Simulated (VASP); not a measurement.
# ZnSnSb2 (P-4m2) in VASP: single point with r2SCAN

Aim: the single point of ZnSnSb2 with r2SCAN.

Everything below comes from runs of VASP 6.6.1. Logs are shortened: lines on timing, memory, paths and dates and some standing lists are left out, and cuts for length are marked.

### 1 The crystal as given

Symmetry: P-4m2, No. 115, tetragonal system. The conventional cell has a = 4.299 Å, b = 4.299 Å, c = 6.014 Å, α = 90.00°, β = 90.00°, γ = 90.00°. Around Zn (site symmetry -4m2) lie 4 Sb at 2.53 Å. Around Sn (site symmetry -4m2) lie 4 Sb at 2.72 Å. Sb (site symmetry 2mm) is surrounded by 2 Zn at 2.53 Å and 2 Sn at 2.72 Å.

The cell comes from a database or a generator and needn't be the stable form of this composition.

### 2 Single point, r2SCAN

POSCAR reads:

```
ZnSnSb2
1.0
    4.2985207467      0.0000000000      0.0000000000
    0.0000000000      4.2985207467      0.0000000000
    0.0000000000      0.0000000000      6.0137513105
Zn Sn Sb
1 1 2
Direct
    0.0000000000      0.0000000000      0.0000000000
    0.5000000000      0.5000000000      0.5000000000
    0.0000000000      0.5000000000      0.2224030000
    0.5000000000      0.0000000000      0.7775970000
```

INCAR.step1 reads:

```
SYSTEM = ZnSnSb2
PREC     = Accurate       ! precision mode
ENCUT    = 520            ! plane-wave cutoff, eV
ISMEAR   = 0              ! smearing method
SIGMA    = 0.01           ! smearing width, eV
LREAL    = .FALSE.        ! projectors in reciprocal space
LASPH    = .TRUE.         ! aspherical terms in the spheres
NELM     = 60             ! most SCF steps
NBANDS   = 26             ! bands
GGA      = PE             ! functional
ALGO     = Normal         ! electronic algorithm
EDIFF    = 1E-4           ! SCF threshold, eV
LWAVE    = .TRUE.         ! write WAVECAR
LCHARG   = .FALSE.        ! write CHGCAR
```

INCAR.step2 reads:

```
SYSTEM = ZnSnSb2
PREC     = Accurate       ! precision mode
ENCUT    = 520            ! plane-wave cutoff, eV
EDIFF    = 1E-6           ! SCF threshold, eV
ISMEAR   = 0              ! smearing method
SIGMA    = 0.01           ! smearing width, eV
LREAL    = .FALSE.        ! projectors in reciprocal space
LASPH    = .TRUE.         ! aspherical terms in the spheres
NELM     = 60             ! most SCF steps
ALGO     = Normal         ! electronic algorithm
ISIF     = 2              ! what is computed and relaxed
LWAVE    = .FALSE.        ! write WAVECAR
LCHARG   = .FALSE.        ! write CHGCAR
METAGGA  = R2SCAN         ! meta-GGA
LMIXTAU  = .TRUE.       
NBANDS   = 26             ! bands
ISTART   = 1
```

KPOINTS reads:

```
Automatic mesh
0
G
  4 4 4
  0 0 0
```

Potentials or basis: VASP PAW PBE potentials, release 64 (Zn, Sn_d, Sb).

Started as:

```sh
$ cat potpaw_PBE.64/Zn/POTCAR potpaw_PBE.64/Sn_d/POTCAR potpaw_PBE.64/Sb/POTCAR > POTCAR
$ cp INCAR.step1 INCAR
$ mpirun -np 1 vasp_std > vasp.out
$ cp INCAR.step2 INCAR
$ mpirun -np 1 vasp_std > vasp.out
```

OUTCAR:

```text
SYSTEM = ZnSnSb2
   PREC = Accurate
   ENCUT = 520
   EDIFF = 1E-6
   ISMEAR = 0
   LREAL = .FALSE.
   LASPH = .TRUE.
   NELM = 60
   ISIF = 2
   METAGGA = R2SCAN
   ISTART = 1

 ion  position               nearest neighbor table
   1  0.000  0.000  0.000-   3 2.53   4 2.53   3 2.53   4 2.53
   2  0.500  0.500  0.500-   3 2.72   4 2.72   4 2.72   3 2.72
   3  0.000  0.500  0.222-   1 2.53   1 2.53   2 2.72   2 2.72
   4  0.500  0.000  0.778-   1 2.53   1 2.53   2 2.72   2 2.72

  LATTYP: Found a simple tetragonal cell.
 ALAT       =     4.2985207467
 C/A-ratio  =     1.3990280994

  Lattice vectors:

 A1 = (   4.2985207467,   0.0000000000,   0.0000000000)
 A2 = (   0.0000000000,   4.2985207467,   0.0000000000)
 A3 = (   0.0000000000,   0.0000000000,   6.0137513105)

Analysis of symmetry for initial positions (statically):
=====================================================================
 Subroutine PRICEL returns:
 Original cell was already a primitive cell.

 Routine SETGRP: Setting up the symmetry group for a
 simple tetragonal supercell.

 Subroutine GETGRP returns: Found  8 space group operations
 (whereof  8 operations were pure point group operations)
 out of a pool of 16 trial point group operations.

The static configuration has the point symmetry D_2d.

Analysis of symmetry for dynamics (positions and initial velocities):
=====================================================================
 Subroutine PRICEL returns:
 Original cell was already a primitive cell.

 Routine SETGRP: Setting up the symmetry group for a
 simple tetragonal supercell.

 Subroutine GETGRP returns: Found  8 space group operations
 (whereof  8 operations were pure point group operations)
 out of a pool of 16 trial point group operations.

The dynamic configuration has the point symmetry D_2d.

 Subroutine INISYM returns: Found  8 space group operations
 (whereof  8 operations are pure point group operations),
 and found     1 'primitive' translations

----------------------------------------------------------------------------------------

                                     Primitive cell

  volume of cell :     111.1178

  direct lattice vectors                    reciprocal lattice vectors
     4.298520747  0.000000000  0.000000000     0.232638170  0.000000000  0.000000000
     0.000000000  4.298520747  0.000000000     0.000000000  0.232638170  0.000000000
     0.000000000  0.000000000  6.013751311     0.000000000  0.000000000  0.166285559

  length of vectors
     4.298520747  4.298520747  6.013751311     0.232638170  0.232638170  0.166285559

  position of ions in fractional coordinates (direct lattice)
     0.000000000  0.000000000  0.000000000
     0.500000000  0.500000000  0.500000000
     0.000000000  0.500000000  0.222403000
     0.500000000  0.000000000  0.777597000

  ion indices of the primitive-cell ions
   primitive index   ion index
                 1           1
                 2           2
                 3           3
                 4           4

----------------------------------------------------------------------------------------

 KPOINTS: Automatic mesh

Automatic generation of k-mesh.
 Grid dimensions read from file:
 generate k-points for:    4    4    4

 Generating k-lattice:

  Cartesian coordinates                     Fractional coordinates (reciprocal lattice)
     0.058159542  0.000000000  0.000000000     0.250000000  0.000000000  0.000000000
     0.000000000  0.058159542  0.000000000     0.000000000  0.250000000  0.000000000
     0.000000000  0.000000000  0.041571390     0.000000000  0.000000000  0.250000000

  Length of vectors
     0.058159542  0.058159542  0.041571390

  Shift w.r.t. Gamma in fractional coordinates (k-lattice)
     0.000000000  0.000000000  0.000000000

 Subroutine IBZKPT returns following result:
 ===========================================

 Found     18 irreducible k-points:

 Following reciprocal coordinates:
            Coordinates               Weight
  0.000000  0.000000  0.000000      1.000000
  0.250000  0.000000  0.000000      4.000000
  0.500000  0.000000  0.000000      2.000000
  0.250000  0.250000  0.000000      4.000000
  0.500000  0.250000  0.000000      4.000000
  0.500000  0.500000  0.000000      1.000000
[... 10 lines left out ...]
  0.500000  0.250000  0.500000      4.000000
  0.500000  0.500000  0.500000      1.000000
   k-points           NKPTS =     18   k-points in BZ     NKDIM =     18   number of bands    NBANDS=     26
   number of dos      NEDOS =    301   number of ions     NIONS =      4
   total plane-waves  NPLWV =  49152
   dimension x,y,z NGX =    32 NGY =   32 NGZ =   48
   dimension x,y,z NGXF=    64 NGYF=   64 NGZF=   96
   ions per type =               1   1   2
   NGX,Y,Z   is equivalent  to a cutoff of  12.38, 12.38, 13.27 a.u.
   NGXF,Y,Z  is equivalent  to a cutoff of  24.75, 24.75, 26.54 a.u.
 SYSTEM =  ZnSnSb2
   PREC   = accura    normal or accurate (medium, high low for compatibility)
   ISTART =      1    job   : 0-new  1-cont  2-samecut
   ICHARG =      0    charge: 1-file 2-atom 10-const
   ISPIN  =      1    spin polarized calculation?
   LNONCOLLINEAR =      F non collinear calculations
   LSORBIT =      F    spin-orbit coupling
   LASPH  =      T    aspherical Exc in radial PAW
   ENCUT  =  520.0 eV  38.22 Ry    6.18 a.u.   7.99  7.99 11.18*2*pi/ulx,y,z
   NELM   =     60;   NELMIN=  2; NELMDL=  0     # of ELM steps
   EDIFF  = 0.1E-05   stopping-criterion for ELM
   LREAL  =      F    real-space projection
   EDIFFG = 0.1E-04   stopping-criterion for IOM
   NSW    =      0    number of steps for IOM
   IBRION =     -1    ionic relax: 0-MD 1-quasi-New 2-CG
   NFREE  =      0    steps in history (QN), initial steepest desc. (CG)
   ISIF   =      2    stress and relaxation
   ISYM   =      2    0-nonsym 1-usesym 2-fastsym
   POTIM  = 0.5000    time-step for ionic-motion
   TEBEG  =    0.0;   TEEND  =   0.0 temperature during run
   PSTRESS=    0.0 pullay stress
   NELECT =      36.0000    total number of electrons
   NUPDOWN=      -1.0000    fix difference up-down
   EMIN   =  10.00;   EMAX   =-10.00  energy-range for DOS
   EFERMI =   0.00;   METHOD = LEGACY
   ISMEAR =     0;   SIGMA  =   0.01  broadening in eV -4-tet -1-fermi 0-gaus
   EFERMI_NEDOS =   21; number of points for ismear=-14 and -15
   IALGO  =     38    algorithm
   IMIX   =      4    mixing-type and parameters
     AMIX     =   0.40;   BMIX     =  1.00
     AMIX_MAG =   1.60;   BMIX_MAG =  1.00
  volume/ion in A,a.u.               =      27.78       187.46
  Fermi-wavevector in a.u.,A,eV,Ry     =   1.124384  2.124777 17.201008  1.264238
  Thomas-Fermi vector in A             =   2.261055
   LORBIT       =      0    0 simple, 1 ext, 2 COOP (PROOUT), +10 PAW based schemes
   METAGGA = R2SCAN    functional components
   LHFCALC =     F    Hartree Fock is set to
   AEXX    =    0.0000 exact exchange contribution
   IVDW    =     0    specifies the selected vdW correction
   LEPSILON=     F    determine dielectric tensor
   LRPA    =     F    only Hartree local field effects (RPA)
 non-spin polarized calculation
 Gauss-broadening in eV      SIGMA  =   0.01
  energy-cutoff  :      520.00
  volume of cell :      111.12
 maximum number of plane-waves:      3020
 NGX is ok and might be reduce to    32
   NGX = 15   NGY = 15   NGZ = 23

 number of electron      36.0000034 magnetization

 Free energy of the ion-electron system (eV)
  ---------------------------------------------------
  ext. energy  EPLUGINS =         0.00000000
  ---------------------------------------------------
  free energy    TOTEN  =       -84.99928038 eV

  energy without entropy =      -84.99928035  energy(sigma->0) =      -84.99928036

 E-fermi :   5.9467     XC(G=0):  -9.9972

 val. band max:        5.9159733015   @ k =   0.0000   0.0000   0.0000
 cond. band min:       5.9774269193   @ k =   0.5000   0.0000   0.5000
 fundamental gap:      0.0614536178
 Fermi energy:         5.9467002610

 k-point     1 :       0.0000    0.0000    0.0000
  band No.  band energies     occupation
      1     -16.8447      2.00000
      2     -16.8378      2.00000
      3     -16.8378      2.00000
      4     -16.7975      2.00000
      5     -16.7651      2.00000
      6      -6.7398      2.00000
[... 18 lines left out ...]
     25      12.1624      0.00000
     26      14.6587      0.00000

 k-point     2 :       0.2500    0.0000    0.0000
  band No.  band energies     occupation
      1     -16.8487      2.00000
      2     -16.8373      2.00000
      3     -16.8327      2.00000
      4     -16.7954      2.00000
      5     -16.7673      2.00000
      6      -6.3061      2.00000
[... 18 lines left out ...]
     25      12.9336      0.00000
     26      13.2495      0.00000

 k-point     3 :       0.5000    0.0000    0.0000
  band No.  band energies     occupation
      1     -16.8544      2.00000
      2     -16.8369      2.00000
      3     -16.8269      2.00000
      4     -16.7924      2.00000
      5     -16.7695      2.00000
      6      -5.4692      2.00000
[... 18 lines left out ...]
     25      11.7611      0.00000
     26      11.9805      0.00000

 k-point     4 :       0.2500    0.2500    0.0000
  band No.  band energies     occupation
      1     -16.8487      2.00000
      2     -16.8456      2.00000
      3     -16.8219      2.00000
      4     -16.7942      2.00000
      5     -16.7696      2.00000
      6      -5.8694      2.00000
[... 18 lines left out ...]
     25      12.0611      0.00000
     26      12.2647      0.00000

 k-point     5 :       0.5000    0.2500    0.0000
  band No.  band energies     occupation
      1     -16.8538      2.00000
      2     -16.8464      2.00000
      3     -16.8143      2.00000
      4     -16.7920      2.00000
      5     -16.7720      2.00000
      6      -5.0089      2.00000
[... 18 lines left out ...]
     25      13.4656      0.00000
     26      14.4399      0.00000

 k-point     6 :       0.5000    0.5000    0.0000
  band No.  band energies     occupation
      1     -16.8533      2.00000
      2     -16.8533      2.00000
      3     -16.8048      2.00000
      4     -16.7911      2.00000
      5     -16.7745      2.00000
      6      -4.1727      2.00000
[... 253 lines left out ...]
 k-point    15 :       0.5000    0.0000    0.5000
  band No.  band energies     occupation
      1     -16.8547      2.00000
      2     -16.8370      2.00000
      3     -16.8269      2.00000
      4     -16.7921      2.00000
      5     -16.7695      2.00000
      6      -5.3435      2.00000
[... 18 lines left out ...]
     25      12.1966      0.00000
     26      12.6115      0.00000

 k-point    16 :       0.2500    0.2500    0.5000
  band No.  band energies     occupation
      1     -16.8489      2.00000
      2     -16.8458      2.00000
      3     -16.8219      2.00000
      4     -16.7939      2.00000
      5     -16.7696      2.00000
      6      -5.3977      2.00000
[... 18 lines left out ...]
     25      11.6766      0.00000
     26      11.8518      0.00000

 k-point    17 :       0.5000    0.2500    0.5000
  band No.  band energies     occupation
      1     -16.8541      2.00000
      2     -16.8465      2.00000
      3     -16.8144      2.00000
      4     -16.7917      2.00000
      5     -16.7719      2.00000
      6      -4.8980      2.00000
[... 18 lines left out ...]
     25      12.6728      0.00000
     26      13.1669      0.00000

 k-point    18 :       0.5000    0.5000    0.5000
  band No.  band energies     occupation
      1     -16.8535      2.00000
      2     -16.8535      2.00000
      3     -16.8048      2.00000
      4     -16.7909      2.00000
      5     -16.7744      2.00000
      6      -4.1449      2.00000
[... 18 lines left out ...]
     25      11.4962      0.00000
     26      11.5092      0.00000

------------------------ aborting loop because EDIFF is reached ----------------------------------------

  FORCE on cell =-STRESS in cart. coord.  units (eV):
  Direction    XX          YY          ZZ          XY          YZ          ZX
  --------------------------------------------------------------------------------------
  -------------------------------------------------------------------------------------
  Total        6.0554000      6.0554000      5.5798030      0.0000000      0.0000000     -0.0000000
  in kB       87.3111887     87.3111887     80.4536827      0.0000000      0.0000000     -0.0000000
  external PRESSURE =      85.0253534 kB  Pullay stress =       0.0000000 kB

 VOLUME and BASIS-vectors are now :
 -----------------------------------------------------------------------------
  energy-cutoff  :      520.00
  volume of cell :      111.12
      direct lattice vectors                 reciprocal lattice vectors
     4.298520747  0.000000000  0.000000000     0.232638170  0.000000000  0.000000000
     0.000000000  4.298520747  0.000000000     0.000000000  0.232638170  0.000000000
     0.000000000  0.000000000  6.013751311     0.000000000  0.000000000  0.166285559

 POSITION                                       TOTAL-FORCE (eV/Angst)
 -----------------------------------------------------------------------------------
      0.00000      0.00000      0.00000         0.000000     -0.000000      0.000000
      2.14926      2.14926      3.00688        -0.000000      0.000000      0.000000
      0.00000      2.14926      1.33748        -0.000000     -0.000000     -0.191274
      2.14926      0.00000      4.67627        -0.000000     -0.000000      0.191274
 -----------------------------------------------------------------------------------
    total drift:                                0.000000      0.000000     -0.000000

  FREE ENERGIE OF THE ION-ELECTRON SYSTEM (eV)
  ---------------------------------------------------
  free  energy   TOTEN  =       -84.9992803773 eV

  energy  without entropy=      -84.9992803493  energy(sigma->0) =      -84.99928036
```

Wall time 92 s (1 thread of Intel Xeon 6975P-C (Granite Rapids), shared host); peak memory 0.24 GiB.

What came out:

```yaml
Free_energy: -84.9993 eV
Pressure: 8.5 GPa
Largest_force: 0.191 eV/Å
Band_gap_on_the_k_mesh: 0.06 eV, indirect (least direct gap 0.35 eV)
```

Forces on the atoms (eV/Å):
```
Zn   0.000  0.000  0.000
Sn   0.000  0.000  0.000
Sb   0.000  0.000 -0.191
Sb   0.000  0.000  0.191
```

Stress tensor (GPa, compression positive):
```
8.73 0.00 0.00
0.00 8.73 0.00
0.00 0.00 8.05
```

Caveat: the PAW data sets were made with another functional, which shifts forces and pressure a little; spin-orbit coupling is left out, which moves the levels of the heavy elements. r2SCAN opens gaps a little over a GGA but as a rule still falls short of measured ones.
